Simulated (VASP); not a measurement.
# TcPt (P-6m2) in VASP: notebook, part 2 of 3

VASP 6.6.1.

### Step 3. Single point, r2SCAN

This run uses another cell than the first one, of 14.44 Å³/atom.

The input, POSCAR:

```
TcPt
1.0
    2.7450972546      0.0000000000      0.0000000000
   -1.3725486273      2.3773238723      0.0000000000
    0.0000000000      0.0000000000      4.4252377707
Tc Pt
1 1
Direct
    0.6666666667      0.3333333333      0.0000000000
    0.0000000000      0.0000000000      0.5000000000
```

The input, INCAR.step1:

```
SYSTEM = TcPt
PREC = Accurate
ENCUT = 520
ISMEAR = 1
SIGMA = 0.1
LREAL = .False.
LASPH = .True.
NELM = 100
NBANDS = 18
GGA = PE
ALGO = Normal
EDIFF = 1E-4
LWAVE = .True.
LCHARG = .False.
```

The input, INCAR.step2:

```
SYSTEM = TcPt
PREC = Accurate
ENCUT = 520
EDIFF = 1E-7
ISMEAR = 1
SIGMA = 0.1
LREAL = .False.
LASPH = .True.
NELM = 100
ALGO = Normal
ISIF = 2
LWAVE = .False.
LCHARG = .False.
METAGGA = R2SCAN
LMIXTAU = .True.
NBANDS = 18
ISTART = 1
```

The input, KPOINTS:

```
Automatic mesh
0
Gamma
  12 12 7
  0 0 0
```

Potentials or basis: VASP PAW PBE potentials, release 64 (Tc_pv, Pt).

Run with:

```
$ cat potpaw_PBE.64/Tc_pv/POTCAR potpaw_PBE.64/Pt/POTCAR > POTCAR
$ cp INCAR.step1 INCAR
$ mpirun -np 1 vasp_std > vasp.out
$ cp INCAR.step2 INCAR
$ mpirun -np 1 vasp_std > vasp.out
```

OUTCAR:

```text
SYSTEM = TcPt
   PREC = Accurate
   ENCUT = 520
   EDIFF = 1E-7
   ISMEAR = 1
   LREAL = .False.
   LASPH = .True.
   NELM = 100
   ISIF = 2
   METAGGA = R2SCAN
   ISTART = 1

 ion  position               nearest neighbor table
   1  0.667  0.333  0.000-   2 2.72   2 2.72   2 2.72   2 2.72   2 2.72   2 2.72
   2  0.000  0.000  0.500-   1 2.72   1 2.72   1 2.72   1 2.72   1 2.72   1 2.72

  LATTYP: Found a hexagonal cell.
 ALAT       =     2.7450972546
 C/A-ratio  =     1.6120513629

  Lattice vectors:

 A1 = (   2.7450972546,   0.0000000000,   0.0000000000)
 A2 = (  -1.3725486273,   2.3773238723,   0.0000000000)
 A3 = (   0.0000000000,   0.0000000000,   4.4252377707)

Analysis of symmetry for initial positions (statically):
=====================================================================
 Subroutine PRICEL returns:
 Original cell was already a primitive cell.

 Routine SETGRP: Setting up the symmetry group for a
 hexagonal supercell.

 Subroutine GETGRP returns: Found 12 space group operations
 (whereof 12 operations were pure point group operations)
 out of a pool of 24 trial point group operations.

The static configuration has the point symmetry D_3h.

Analysis of symmetry for dynamics (positions and initial velocities):
=====================================================================
 Subroutine PRICEL returns:
 Original cell was already a primitive cell.

 Routine SETGRP: Setting up the symmetry group for a
 hexagonal supercell.

 Subroutine GETGRP returns: Found 12 space group operations
 (whereof 12 operations were pure point group operations)
 out of a pool of 24 trial point group operations.

The dynamic configuration has the point symmetry D_3h.

 Subroutine INISYM returns: Found 12 space group operations
 (whereof 12 operations are pure point group operations),
 and found     1 'primitive' translations

----------------------------------------------------------------------------------------

[... 109 lines left out ...]
   IALGO  =     38    algorithm
   IMIX   =      4    mixing-type and parameters
     AMIX     =   0.40;   BMIX     =  1.00
     AMIX_MAG =   1.60;   BMIX_MAG =  1.00
  volume/ion in A,a.u.               =      14.44        97.44
  Fermi-wavevector in a.u.,A,eV,Ry     =   1.517481  2.867623 31.330789  2.302748
  Thomas-Fermi vector in A             =   2.626730
   LORBIT       =      0    0 simple, 1 ext, 2 COOP (PROOUT), +10 PAW based schemes
   METAGGA = R2SCAN    functional components
   LHFCALC =     F    Hartree Fock is set to
   AEXX    =    0.0000 exact exchange contribution
   IVDW    =     0    specifies the selected vdW correction
   LEPSILON=     F    determine dielectric tensor
   LRPA    =     F    only Hartree local field effects (RPA)
 non-spin polarized calculation
 Methfessel and Paxton  Order N= 1 SIGMA  =   0.10
  energy-cutoff  :      520.00
  volume of cell :       28.88
 maximum number of plane-waves:       789
   NGX = 11   NGY = 11   NGZ = 17

 number of electron      23.0000000 magnetization

 Free energy of the ion-electron system (eV)
  ---------------------------------------------------
  ext. energy  EPLUGINS =         0.00000000
  ---------------------------------------------------
  free energy    TOTEN  =       -77.61176622 eV

  energy without entropy =      -77.61300660  energy(sigma->0) =      -77.61217968

 E-fermi :  12.6879     XC(G=0): -15.0313

 val. band max:       12.6826217719   @ k =   0.4167   0.0000   0.4286
 cond. band min:      12.6931810317   @ k =   0.3333   0.3333   0.2857
 fundamental gap:      0.0105592599
 Fermi energy:        12.6878910733

 k-point     1 :       0.0000    0.0000    0.0000
  band No.  band energies     occupation
      1     -28.1327      2.00000
      2     -27.4050      2.00000
      3     -27.4050      2.00000
      4       2.3264      2.00000
      5       5.3264      2.00000
      6       8.3197      2.00000
[... 481 lines left out ...]
      5       6.1802      2.00000
      6       6.9611      2.00000
[... 10 lines left out ...]
     17      23.9691      0.00000
     18      27.6470      0.00000

 [... further k-points ...]

------------------------ aborting loop because EDIFF is reached ----------------------------------------

  FORCE on cell =-STRESS in cart. coord.  units (eV):
  Direction    XX          YY          ZZ          XY          YZ          ZX
  --------------------------------------------------------------------------------------
  -------------------------------------------------------------------------------------
  Total        0.8375153      0.8375152      0.6988677      0.0000000      0.0000000      0.0000000
  in kB       46.4644325     46.4644291     38.7724131      0.0000000      0.0000000      0.0000000
  external PRESSURE =      43.9004249 kB  Pullay stress =       0.0000000 kB

 VOLUME and BASIS-vectors are now :
 -----------------------------------------------------------------------------
  energy-cutoff  :      520.00
  volume of cell :       28.88
      direct lattice vectors                 reciprocal lattice vectors
     2.745097255  0.000000000  0.000000000     0.364285818  0.210320523  0.000000000
    -1.372548627  2.377323872  0.000000000     0.000000000  0.420641046  0.000000000
     0.000000000  0.000000000  4.425237771     0.000000000  0.000000000  0.225976558

 POSITION                                       TOTAL-FORCE (eV/Angst)
 -----------------------------------------------------------------------------------
      1.37255      0.79244      0.00000         0.000000      0.000000      0.000000
      0.00000      0.00000      2.21262        -0.000000      0.000000      0.000000
 -----------------------------------------------------------------------------------
    total drift:                               -0.000000     -0.000000      0.000000

  FREE ENERGIE OF THE ION-ELECTRON SYSTEM (eV)
  ---------------------------------------------------
  free  energy   TOTEN  =       -77.6117662219 eV

  energy  without entropy=      -77.6130066001  energy(sigma->0) =      -77.61217968
```

OUTCAR.step1:

```text
SYSTEM = TcPt
   PREC = Accurate
   ENCUT = 520
   ISMEAR = 1
   LREAL = .False.
   LASPH = .True.
[... 726 lines left out ...]
      1.37255      0.79244      0.00000         0.000000      0.000000      0.000000
      0.00000      0.00000      2.21262        -0.000000     -0.000000      0.000000
 -----------------------------------------------------------------------------------
    total drift:                                0.000000     -0.000000      0.000000

  FREE ENERGIE OF THE ION-ELECTRON SYSTEM (eV)
  ---------------------------------------------------
  free  energy   TOTEN  =       -16.5608454962 eV

  energy  without entropy=      -16.5619607440  energy(sigma->0) =      -16.56121725
```

OSZICAR.step1:

```text
N       E                     dE             d eps       ncg     rms          rms(c)
DAV:   1     0.205575858936E+03    0.20558E+03   -0.13368E+04  2736   0.126E+03
DAV:   2    -0.136737964472E+02   -0.21925E+03   -0.21435E+03  2906   0.345E+02
DAV:   3    -0.179684222744E+02   -0.42946E+01   -0.42711E+01  3220   0.539E+01
DAV:   4    -0.179922415606E+02   -0.23819E-01   -0.23815E-01  3000   0.412E+00
DAV:   5    -0.179925227709E+02   -0.28121E-03   -0.28120E-03  3004   0.450E-01    0.201E+01
DAV:   6    -0.172608380086E+02    0.73168E+00   -0.85902E+00  2902   0.198E+01    0.129E+01
DAV:   7    -0.168920441927E+02    0.36879E+00   -0.69191E+00  2868   0.175E+01    0.477E+00
DAV:   8    -0.165795745294E+02    0.31247E+00   -0.20625E+00  2846   0.850E+00    0.241E+00
DAV:   9    -0.165677611138E+02    0.11813E-01   -0.18173E-01  3014   0.272E+00    0.818E-01
DAV:  10    -0.165608010937E+02    0.69600E-02   -0.32750E-02  3018   0.123E+00    0.992E-02
DAV:  11    -0.165608454962E+02   -0.44403E-04   -0.39261E-04  2990   0.155E-01
   1 F= -.16560845E+02 E0= -.16561217E+02  d E =0.111525E-02
```

Run time: 64 s. Hardware: 1 thread of Intel Xeon 8481C, shared host; peak memory 0.18 GiB.

Results:

```yaml
Free_energy: -77.6118 eV
Pressure: 4.4 GPa
Band_gap_on_the_k_mesh: zero (an odd number of electrons rules out a gap without spin polarisation)
```

Caveat: the cell stands under pressure; the PAW data sets were made with another functional, which shifts forces and pressure a little; spin-orbit coupling is left out, which moves the levels of the heavy elements.

### Step 4. Single point, r2SCAN

This run uses another cell than the first one, of 15.04 Å³/atom.

The input, POSCAR:

```
TcPt
1.0
    2.7827060000      0.0000000000      0.0000000000
   -1.3913530000      2.4098940000      0.0000000000
    0.0000000000      0.0000000000      4.4858650000
Tc Pt
1 1
Direct
    0.6666666667      0.3333333333      0.0000000000
    0.0000000000      0.0000000000      0.5000000000
```

The input, INCAR.step1:

```
  PREC = Accurate
  ENCUT = 520
  ISMEAR = 1
  SIGMA = 0.1
  LREAL = F
  LASPH = T
  NELM = 100
  NBANDS = 18
  GGA = PE
  ALGO = Normal
  EDIFF = 1E-4
  LWAVE = T
  LCHARG = F
```

The input, INCAR.step2:

```
  PREC = Accurate
  ENCUT = 520
  EDIFF = 1E-7
  ISMEAR = 1
  SIGMA = 0.1
  LREAL = F
  LASPH = T
  NELM = 100
  ALGO = Normal
  ISIF = 2
  LWAVE = F
  LCHARG = F
  METAGGA = R2SCAN
  LMIXTAU = T
  NBANDS = 18
  ISTART = 1
```

The input, KPOINTS:

```
Automatic mesh
0
Gamma
  12 12 7
```

Run with:

```
$ cat potpaw_PBE.64/Tc_pv/POTCAR potpaw_PBE.64/Pt/POTCAR > POTCAR
$ cp INCAR.step1 INCAR
$ mpirun -np 1 vasp_std > vasp.out
$ cp INCAR.step2 INCAR
$ mpirun -np 1 vasp_std > vasp.out
```

It took 2.4 min on 1 thread of Intel Xeon 8481C, shared host; peak memory 0.19 GiB.

The run converged. Its results:

```
Free energy            : -77.5979 eV
Pressure               : -7.9 GPa
Band gap on the k mesh : zero (an odd number of electrons rules out a gap without spin polarisation)
```

Stress tensor (GPa, compression positive):
```
-7.66  0.00  0.00
 0.00 -7.66  0.00
 0.00  0.00 -8.52
```

Levels at points of the mesh, in eV from the Fermi level:
```
           k point  band 9  band 10  band 11  band 12  band 13  band 14
(0.00, 0.00, 0.00)   -2.61    -2.61    -1.62    -1.62     0.00     1.11
(0.50, 0.00, 0.00)   -2.75    -2.11    -0.45     1.45     2.56     2.77
```

Caveat: the cell stands under tension; the PAW data sets were made with another functional, which shifts forces and pressure a little; spin-orbit coupling is left out, which moves the levels of the heavy elements.

### Step 5. Single point, r2SCAN

This run uses another cell than the first one, of 13.24 Å³/atom.

The input, POSCAR:

```
TcPt
1.0
    2.6666225570      0.0000000000      0.0000000000
   -1.3333112785      2.3093627930      0.0000000000
    0.0000000000      0.0000000000      4.2987325274
Tc Pt
1 1
Direct
    0.6666666667      0.3333333333      0.0000000000
    0.0000000000      0.0000000000      0.5000000000
```

The input, INCAR.step1:

```
  ALGO = Normal
  EDIFF = 1E-4
  ENCUT = 520
  GGA = PE
  ISMEAR = 1
  LASPH = True
  LCHARG = False
  LREAL = False
  LWAVE = True
  NBANDS = 18
  NELM = 100
  PREC = Accurate
  SIGMA = 0.1
```

The input, INCAR.step2:

```
  ALGO = Normal
  EDIFF = 1E-6
  ENCUT = 520
  ISIF = 2
  ISMEAR = 1
  ISTART = 1
  LASPH = True
  LCHARG = False
  LMIXTAU = True
  LREAL = False
  LWAVE = False
  METAGGA = R2SCAN
  NBANDS = 18
  NELM = 100
  PREC = Accurate
  SIGMA = 0.1
```

The input, KPOINTS:

```
k-points
0
Gamma
  12 12 7
```

Run with:

```
$ cat potpaw_PBE.64/Tc_pv/POTCAR potpaw_PBE.64/Pt/POTCAR > POTCAR
$ cp INCAR.step1 INCAR
$ mpirun -np 1 vasp_std > vasp.out
$ cp INCAR.step2 INCAR
$ mpirun -np 1 vasp_std > vasp.out
```

Run time: 84 s. Hardware: 1 thread of Intel Xeon 8481C, shared host; peak memory 0.18 GiB.

Results (log left out):

```
Free energy            : -77.2951 eV
Pressure               : 40.3 GPa
Band gap on the k mesh : zero (an odd number of electrons rules out a gap without spin polarisation)
```

Stress tensor (GPa, compression positive):
```
40.47  0.00  0.00
 0.00 40.47  0.00
 0.00  0.00 39.93
```

Levels at points of the mesh, in eV from the Fermi level:
```tsv
k point	band 9	band 10	band 11	band 12	band 13	band 14
(0.00, 0.00, 0.00)	-3.08	-3.08	-1.99	-1.99	-0.12	1.30
(0.50, 0.00, 0.00)	-3.31	-2.58	-0.43	1.80	3.10	3.38
```

Caveat: the cell stands under pressure; the PAW data sets were made with another functional, which shifts forces and pressure a little; spin-orbit coupling is left out, which moves the levels of the heavy elements.

(Continued in part 3 of 3.)

The gap in the log of VASP goes by the Fermi energy; the results here count the filled bands.